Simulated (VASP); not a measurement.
# Ti2CuSb3 (P-4m2) in VASP: further runs

Ti2CuSb3 is run at these levels: PBEsol; tasks: single point, relaxation of cell and atoms, relaxation of shape and atoms at fixed volume.

All numbers are computed with VASP 6.6.1; they aren't measurements. Logs are shortened: lines on timing, memory, paths and dates and some standing lists are left out, and cuts for length are marked.

**1. The cell of the first run**

It takes space group P-4m2 (No. 115, tetragonal). The conventional cell has a = 3.899 Å, b = 3.899 Å, c = 7.922 Å, α = 90.00°, β = 90.00°, γ = 90.00°. Within 3.9 Å of Ti (site symmetry 2mm) lie 2 Cu at 2.85 Å and 7 Sb at 2.85 to 2.91 Å and 4 Ti at 3.90 Å. Cu (site symmetry -4m2) has 8 Sb at 2.76 to 3.52 Å and 4 Ti at 2.85 Å within 3.6 Å. Within 3.9 Å of Sb (site symmetry 2mm) lie 5 Ti at 2.88 to 2.91 Å and 10 Sb at 3.45 to 3.90 Å and 2 Cu at 3.52 Å. Sb (site symmetry -4m2) has 4 Cu at 2.76 Å and 4 Ti at 2.85 Å and 4 Sb at 3.52 Å within 3.6 Å.

**2. Single point, PBEsol (biaxial strain in the a-b plane: +4.0 %, then relaxed in part)**

File INCAR:

```
ALGO = Normal ; EDIFF = 1E-6
ENCUT = 520 ; GGA = PS
ISIF = 2 ; ISMEAR = 0
LASPH = True ; LCHARG = False
LREAL = False ; LWAVE = False
NBANDS = 34 ; NELM = 60
PREC = Accurate ; SIGMA = 0.1
```

File KPOINTS:

```
k-points
0
Gamma
  10 10 6
```

File POSCAR:

```
Ti2CuSb3
1.0
    3.8986702377      0.0000000000      0.0000000000
    0.0000000000      3.8986702377      0.0000000000
    0.0000000000      0.0000000000      7.9222939813
Ti Cu Sb
2 1 3
Direct
    0.0000000000      0.5000000000      0.7372383339
    0.5000000000      0.0000000000      0.2627616661
    0.0000000000      0.0000000000      0.0000000000
    0.0000000000      0.5000000000      0.3694652367
    0.5000000000      0.0000000000      0.6305347633
    0.5000000000      0.5000000000      0.0000000000
```

Potentials or basis: VASP PAW PBE potentials, release 64 (Ti_sv, Cu, Sb).

On the command line:

```console
cat potpaw_PBE.64/Ti_sv/POTCAR potpaw_PBE.64/Cu/POTCAR potpaw_PBE.64/Sb/POTCAR > POTCAR
mpirun -np 1 vasp_std > vasp.out
```

OUTCAR:

```text
EDIFF = 1E-6
   ENCUT = 520
   GGA = PS
   ISIF = 2
   ISMEAR = 0
   LASPH = True
   LREAL = False
   NELM = 60
   PREC = Accurate

 ion  position               nearest neighbor table
   1  0.000  0.500  0.737-   3 2.85   6 2.85   3 2.85   6 2.85   5 2.88   5 2.88   5 2.88   5 2.88
                             4 2.91
   2  0.500  0.000  0.263-   3 2.85   6 2.85   6 2.85   3 2.85   4 2.88   4 2.88   4 2.88   4 2.88
                             5 2.91
   3  0.000  0.000  0.000-   6 2.76   6 2.76   6 2.76   6 2.76   2 2.85   2 2.85   1 2.85   1 2.85

   4  0.000  0.500  0.369-   2 2.88   2 2.88   2 2.88   2 2.88   1 2.91   5 3.45   5 3.45   5 3.45
                             5 3.45   6 3.52   6 3.52
   5  0.500  0.000  0.631-   1 2.88   1 2.88   1 2.88   1 2.88   2 2.91   4 3.45   4 3.45   4 3.45
                             4 3.45   6 3.52   6 3.52
   6  0.500  0.500  0.000-   3 2.76   3 2.76   3 2.76   3 2.76   2 2.85   1 2.85   1 2.85   2 2.85
                             4 3.52   5 3.52   4 3.52   5 3.52

  LATTYP: Found a simple tetragonal cell.
 ALAT       =     3.8986702377
 C/A-ratio  =     2.0320502885

  Lattice vectors:

 A1 = (   3.8986702377,   0.0000000000,   0.0000000000)
 A2 = (   0.0000000000,   3.8986702377,   0.0000000000)
 A3 = (   0.0000000000,   0.0000000000,   7.9222939813)

Analysis of symmetry for initial positions (statically):
=====================================================================
 Subroutine PRICEL returns:
 Original cell was already a primitive cell.

 Routine SETGRP: Setting up the symmetry group for a
 simple tetragonal supercell.

 Subroutine GETGRP returns: Found  8 space group operations
 (whereof  8 operations were pure point group operations)
 out of a pool of 16 trial point group operations.

The static configuration has the point symmetry D_2d.

Analysis of symmetry for dynamics (positions and initial velocities):
=====================================================================
 Subroutine PRICEL returns:
 Original cell was already a primitive cell.

 Routine SETGRP: Setting up the symmetry group for a
 simple tetragonal supercell.

 Subroutine GETGRP returns: Found  8 space group operations
 (whereof  8 operations were pure point group operations)
 out of a pool of 16 trial point group operations.

The dynamic configuration has the point symmetry D_2d.

 Subroutine INISYM returns: Found  8 space group operations
 (whereof  8 operations are pure point group operations),
 and found     1 'primitive' translations

----------------------------------------------------------------------------------------

                                     Primitive cell

  volume of cell :     120.4159

  direct lattice vectors                    reciprocal lattice vectors
     3.898670238  0.000000000  0.000000000     0.256497713  0.000000000  0.000000000
     0.000000000  3.898670238  0.000000000     0.000000000  0.256497713  0.000000000
     0.000000000  0.000000000  7.922293981     0.000000000  0.000000000  0.126226066

  length of vectors
     3.898670238  3.898670238  7.922293981     0.256497713  0.256497713  0.126226066

  position of ions in fractional coordinates (direct lattice)
     0.000000000  0.500000000  0.737238334
     0.500000000  0.000000000  0.262761666
     0.000000000  0.000000000  0.000000000
     0.000000000  0.500000000  0.369465237
     0.500000000  0.000000000  0.630534763
     0.500000000  0.500000000  0.000000000

  ion indices of the primitive-cell ions
   primitive index   ion index
                 1           1
                 2           2
                 3           3
                 4           4
                 5           5
                 6           6

----------------------------------------------------------------------------------------

 KPOINTS: k-points

Automatic generation of k-mesh.
 Grid dimensions read from file:
 generate k-points for:   10   10    6

 Generating k-lattice:

  Cartesian coordinates                     Fractional coordinates (reciprocal lattice)
     0.025649771  0.000000000  0.000000000     0.100000000  0.000000000  0.000000000
     0.000000000  0.025649771  0.000000000     0.000000000  0.100000000  0.000000000
     0.000000000  0.000000000  0.021037678     0.000000000  0.000000000  0.166666667

  Length of vectors
     0.025649771  0.025649771  0.021037678

  Shift w.r.t. Gamma in fractional coordinates (k-lattice)
     0.000000000  0.000000000  0.000000000

 Subroutine IBZKPT returns following result:
 ===========================================

 Found     84 irreducible k-points:

 Following reciprocal coordinates:
            Coordinates               Weight
  0.000000  0.000000  0.000000      1.000000
  0.100000  0.000000  0.000000      4.000000
  0.200000  0.000000  0.000000      4.000000
  0.300000  0.000000  0.000000      4.000000
  0.400000  0.000000  0.000000      4.000000
  0.500000  0.000000  0.000000      2.000000
[... 16 lines left out ...]
  0.100000  0.000000  0.166667      8.000000
  0.200000  0.000000  0.166667      8.000000
 [... further k-points ...]
   k-points           NKPTS =     84   k-points in BZ     NKDIM =     84   number of bands    NBANDS=     34
   number of dos      NEDOS =    301   number of ions     NIONS =      6
   total plane-waves  NPLWV =  54000
   dimension x,y,z NGX =    30 NGY =   30 NGZ =   60
   dimension x,y,z NGXF=    60 NGYF=   60 NGZF=  120
   ions per type =               2   1   3
   NGX,Y,Z   is equivalent  to a cutoff of  12.79, 12.79, 12.59 a.u.
   NGXF,Y,Z  is equivalent  to a cutoff of  25.59, 25.59, 25.18 a.u.
 SYSTEM =  unknown system
   PREC   = accura    normal or accurate (medium, high low for compatibility)
   ISTART =      0    job   : 0-new  1-cont  2-samecut
   ICHARG =      2    charge: 1-file 2-atom 10-const
   ISPIN  =      1    spin polarized calculation?
   LNONCOLLINEAR =      F non collinear calculations
   LSORBIT =      F    spin-orbit coupling
   LASPH  =      T    aspherical Exc in radial PAW
   ENCUT  =  520.0 eV  38.22 Ry    6.18 a.u.   7.25  7.25 14.73*2*pi/ulx,y,z
   NELM   =     60;   NELMIN=  2; NELMDL= -5     # of ELM steps
   EDIFF  = 0.1E-05   stopping-criterion for ELM
   LREAL  =      F    real-space projection
   EDIFFG = 0.1E-04   stopping-criterion for IOM
   NSW    =      0    number of steps for IOM
   IBRION =     -1    ionic relax: 0-MD 1-quasi-New 2-CG
   NFREE  =      0    steps in history (QN), initial steepest desc. (CG)
   ISIF   =      2    stress and relaxation
   ISYM   =      2    0-nonsym 1-usesym 2-fastsym
   POTIM  = 0.5000    time-step for ionic-motion
   TEBEG  =    0.0;   TEEND  =   0.0 temperature during run
   PSTRESS=    0.0 pullay stress
   NELECT =      50.0000    total number of electrons
   NUPDOWN=      -1.0000    fix difference up-down
   EMIN   =  10.00;   EMAX   =-10.00  energy-range for DOS
   EFERMI =   0.00;   METHOD = LEGACY
   ISMEAR =     0;   SIGMA  =   0.10  broadening in eV -4-tet -1-fermi 0-gaus
   EFERMI_NEDOS =   21; number of points for ismear=-14 and -15
   IALGO  =     38    algorithm
   IMIX   =      4    mixing-type and parameters
     AMIX     =   0.40;   BMIX     =  1.00
     AMIX_MAG =   1.60;   BMIX_MAG =  1.00
  volume/ion in A,a.u.               =      20.07       135.43
  Fermi-wavevector in a.u.,A,eV,Ry     =   1.221341  2.307999 20.295446  1.491673
  Thomas-Fermi vector in A             =   2.356526
   LORBIT       =      0    0 simple, 1 ext, 2 COOP (PROOUT), +10 PAW based schemes
   GGA     = PS    functional components
   LHFCALC =     F    Hartree Fock is set to
   AEXX    =    0.0000 exact exchange contribution
   IVDW    =     0    specifies the selected vdW correction
   LEPSILON=     F    determine dielectric tensor
   LRPA    =     F    only Hartree local field effects (RPA)
 non-spin polarized calculation
 Gauss-broadening in eV      SIGMA  =   0.10
  energy-cutoff  :      520.00
  volume of cell :      120.42
 maximum number of plane-waves:      3274
 NGX is ok and might be reduce to    30
   NGX = 15   NGY = 15   NGZ = 29

 number of electron      50.0000018 magnetization

 Free energy of the ion-electron system (eV)
  ---------------------------------------------------
  ext. energy  EPLUGINS =         0.00000000
  ---------------------------------------------------
  free energy    TOTEN  =       -36.61102047 eV

  energy without entropy =      -36.58777367  energy(sigma->0) =      -36.59939707

 E-fermi :   8.6390     XC(G=0): -11.1652

 val. band max:        8.6219958747   @ k =   0.2000   0.1000   0.3333
 cond. band min:       8.6394447565   @ k =   0.2000   0.2000   0.1667
 fundamental gap:      0.0174488818
 Fermi energy:         8.6390010987

 k-point     1 :       0.0000    0.0000    0.0000
  band No.  band energies     occupation
      1     -48.1635      2.00000
      2     -48.1632      2.00000
      3     -24.5930      2.00000
      4     -24.5930      2.00000
      5     -24.5311      2.00000
      6     -24.5233      2.00000
[... 26 lines left out ...]
     33      10.9118      0.00000
     34      12.2144      0.00000

 k-point     2 :       0.1000    0.0000    0.0000
  band No.  band energies     occupation
      1     -48.1634      2.00000
      2     -48.1631      2.00000
      3     -24.5950      2.00000
      4     -24.5927      2.00000
      5     -24.5306      2.00000
      6     -24.5232      2.00000
[... 26 lines left out ...]
     33      11.1292      0.00000
     34      12.2470      0.00000

 k-point     3 :       0.2000    0.0000    0.0000
  band No.  band energies     occupation
      1     -48.1631      2.00000
      2     -48.1629      2.00000
      3     -24.6000      2.00000
      4     -24.5919      2.00000
      5     -24.5295      2.00000
      6     -24.5232      2.00000
[... 26 lines left out ...]
     33      11.7729      0.00000
     34      12.3010      0.00000

 k-point     4 :       0.3000    0.0000    0.0000
  band No.  band energies     occupation
      1     -48.1628      2.00000
      2     -48.1626      2.00000
      3     -24.6062      2.00000
      4     -24.5909      2.00000
      5     -24.5280      2.00000
      6     -24.5233      2.00000
[... 26 lines left out ...]
     33      12.3905      0.00000
     34      12.5987      0.00000

 k-point     5 :       0.4000    0.0000    0.0000
  band No.  band energies     occupation
      1     -48.1625      2.00000
      2     -48.1624      2.00000
      3     -24.6112      2.00000
      4     -24.5901      2.00000
      5     -24.5264      2.00000
      6     -24.5237      2.00000
[... 621 lines left out ...]
 k-point    22 :       0.0000    0.0000    0.1667
  band No.  band energies     occupation
      1     -48.1635      2.00000
      2     -48.1632      2.00000
      3     -24.5930      2.00000
      4     -24.5930      2.00000
      5     -24.5306      2.00000
      6     -24.5238      2.00000
[... 26 lines left out ...]
     33      11.1436      0.00000
     34      12.2328      0.00000

 k-point    23 :       0.1000    0.0000    0.1667
  band No.  band energies     occupation
      1     -48.1634      2.00000
      2     -48.1631      2.00000
      3     -24.5950      2.00000
      4     -24.5927      2.00000
      5     -24.5302      2.00000
      6     -24.5237      2.00000
[... 26 lines left out ...]
     33      11.2925      0.00000
     34      12.2797      0.00000

 k-point    24 :       0.2000    0.0000    0.1667
  band No.  band energies     occupation
      1     -48.1631      2.00000
      2     -48.1629      2.00000
      3     -24.6000      2.00000
      4     -24.5919      2.00000
      5     -24.5291      2.00000
      6     -24.5236      2.00000
[... 26 lines left out ...]
     33      11.5801      0.00000
     34      12.4139      0.00000

 [... further k-points ...]

------------------------ aborting loop because EDIFF is reached ----------------------------------------

  FORCE on cell =-STRESS in cart. coord.  units (eV):
  Direction    XX          YY          ZZ          XY          YZ          ZX
  --------------------------------------------------------------------------------------
  -------------------------------------------------------------------------------------
  Total       -4.7927044     -4.7927044      0.1233019      0.0000000      0.0000000     -0.0000000
  in kB      -63.7686560    -63.7686560      1.6405765      0.0000000      0.0000000     -0.0000000
  external PRESSURE =     -41.9655785 kB  Pullay stress =       0.0000000 kB

 VOLUME and BASIS-vectors are now :
 -----------------------------------------------------------------------------
  energy-cutoff  :      520.00
  volume of cell :      120.42
      direct lattice vectors                 reciprocal lattice vectors
     3.898670238  0.000000000  0.000000000     0.256497713  0.000000000  0.000000000
     0.000000000  3.898670238  0.000000000     0.000000000  0.256497713  0.000000000
     0.000000000  0.000000000  7.922293981     0.000000000  0.000000000  0.126226066

 POSITION                                       TOTAL-FORCE (eV/Angst)
 -----------------------------------------------------------------------------------
      0.00000      1.94934      5.84062        -0.000000     -0.000000     -0.005699
      1.94934      0.00000      2.08168         0.000000     -0.000000      0.005699
      0.00000      0.00000      0.00000        -0.000000     -0.000000      0.000000
      0.00000      1.94934      2.92701         0.000000     -0.000000      0.000426
      1.94934      0.00000      4.99528         0.000000     -0.000000     -0.000426
      1.94934      1.94934      0.00000         0.000000      0.000000      0.000000
 -----------------------------------------------------------------------------------
    total drift:                                0.000000      0.000000      0.000000

  FREE ENERGIE OF THE ION-ELECTRON SYSTEM (eV)
  ---------------------------------------------------
  free  energy   TOTEN  =       -36.6110204750 eV

  energy  without entropy=      -36.5877736722  energy(sigma->0) =      -36.59939707
```

It took 7.5 min on 1 thread of Intel Xeon Platinum 8488C (Sapphire Rapids), shared host; peak memory 0.45 GiB.

What came out:

```yaml
Free_energy: -36.6110 eV
Pressure: -4.2 GPa
Largest_force: 0.006 eV/Å
Band_gap_on_the_k_mesh: zero (bands 25 and 26 overlap by 1.80 eV)
```

Forces on the atoms (eV/Å):
```
Ti   0.000  0.000 -0.006
Ti   0.000  0.000  0.006
Cu   0.000  0.000  0.000
Sb   0.000  0.000  0.000
Sb   0.000  0.000  0.000
Sb   0.000  0.000  0.000
```

Levels at points of the mesh, in eV from the Fermi level:
```
           k point  band 22  band 23  band 24  band 25  band 26  band 27  band 28  band 29
(0.00, 0.00, 0.00)    -1.40    -1.20    -0.74     0.68     0.68     0.86     0.87     1.07
(0.50, 0.00, 0.00)    -0.94    -0.70    -0.49     0.16     0.66     0.73     1.31     1.39
(0.50, 0.50, 0.00)    -2.26    -1.76    -1.58    -1.58    -0.89     0.08     1.51     1.51
(0.00, 0.00, 0.50)    -1.30    -1.08    -0.07     0.18     0.83     0.90     0.91     0.91
(0.50, 0.00, 0.50)    -1.36    -1.31    -0.12     0.32     0.35     0.85     1.33     1.44
(0.50, 0.50, 0.50)    -2.21    -1.39    -1.12    -0.88    -0.88    -0.09     1.52     1.52
```

Caveat: the cell differs from its parent crystal (biaxial strain in the a-b plane: +4.0 %, then relaxed in part); the stress differs along the axes, from -6 to 0 GPa; the PAW data sets were made with another functional, which shifts forces and pressure a little; spin-orbit coupling is left out, which moves the levels of the heavy elements.

**3. Single point, PBEsol (biaxial strain in the a-b plane: +4.0 %)**

File INCAR:

```
PREC = Accurate
ENCUT = 520
EDIFF = 1E-6
ISMEAR = 0
SIGMA = 0.1
LREAL = False
LASPH = True
NELM = 60
ALGO = Normal
ISIF = 2
LWAVE = False
LCHARG = False
GGA = PS
NBANDS = 34
```

File KPOINTS:

```
Automatic mesh
0
Gamma
  10 10 6
```

File POSCAR:

```
Ti2CuSb3
1.0
    3.8986702377      0.0000000000      0.0000000000
    0.0000000000      3.8986702377      0.0000000000
    0.0000000000      0.0000000000      7.9753137641
Ti Cu Sb
2 1 3
Direct
    0.0000000000      0.5000000000      0.7369816511
    0.5000000000      0.0000000000      0.2630183489
    0.0000000000      0.0000000000      0.0000000000
    0.0000000000      0.5000000000      0.3718733536
    0.5000000000      0.0000000000      0.6281266464
    0.5000000000      0.5000000000      0.0000000000
```

Potentials or basis: VASP PAW PBE potentials, release 64 (Ti_sv, Cu, Sb).

On the command line:

```console
cat potpaw_PBE.64/Ti_sv/POTCAR potpaw_PBE.64/Cu/POTCAR potpaw_PBE.64/Sb/POTCAR > POTCAR
mpirun -np 1 vasp_std > vasp.out
```

Wall time 8 min (1 thread of Intel Xeon Platinum 8488C (Sapphire Rapids), shared host); peak memory 0.46 GiB.

Results (log left out):

```yaml
Free_energy: -36.6075 eV
Pressure: -4.8 GPa
Largest_force: 0.103 eV/Å
Band_gap_on_the_k_mesh: zero (bands 25 and 26 overlap by 1.84 eV)
```

Forces on the atoms (eV/Å):
```
Ti   0.000  0.000  0.039
Ti   0.000  0.000 -0.039
Cu   0.000  0.000  0.000
Sb   0.000  0.000 -0.103
Sb   0.000  0.000  0.103
Sb   0.000  0.000  0.000
```

Stress tensor (GPa, compression positive):
```
-6.87  0.00  0.00
 0.00 -6.87  0.00
 0.00  0.00 -0.78
```

Levels at points of the mesh, in eV from the Fermi level:
```
           k point  band 23  band 24  band 25  band 26  band 27  band 28
(0.00, 0.00, 0.00)    -1.16    -0.72     0.68     0.68     0.87     0.89
(0.50, 0.00, 0.00)    -0.70    -0.52     0.18     0.66     0.69     1.33
(0.50, 0.50, 0.00)    -1.71    -1.60    -1.60    -0.91     0.07     1.52
(0.00, 0.00, 0.50)    -1.04    -0.11     0.11     0.85     0.92     0.93
(0.50, 0.00, 0.50)    -1.27    -0.13     0.30     0.37     0.85     1.35
(0.50, 0.50, 0.50)    -1.37    -1.13    -0.92    -0.92    -0.07     1.53
```

Caveat: the cell differs from its parent crystal (biaxial strain in the a-b plane: +4.0 %); the stress differs along the axes, from -7 to -1 GPa; the PAW data sets were made with another functional, which shifts forces and pressure a little; spin-orbit coupling is left out, which moves the levels of the heavy elements.

[end of part 1 of 2]
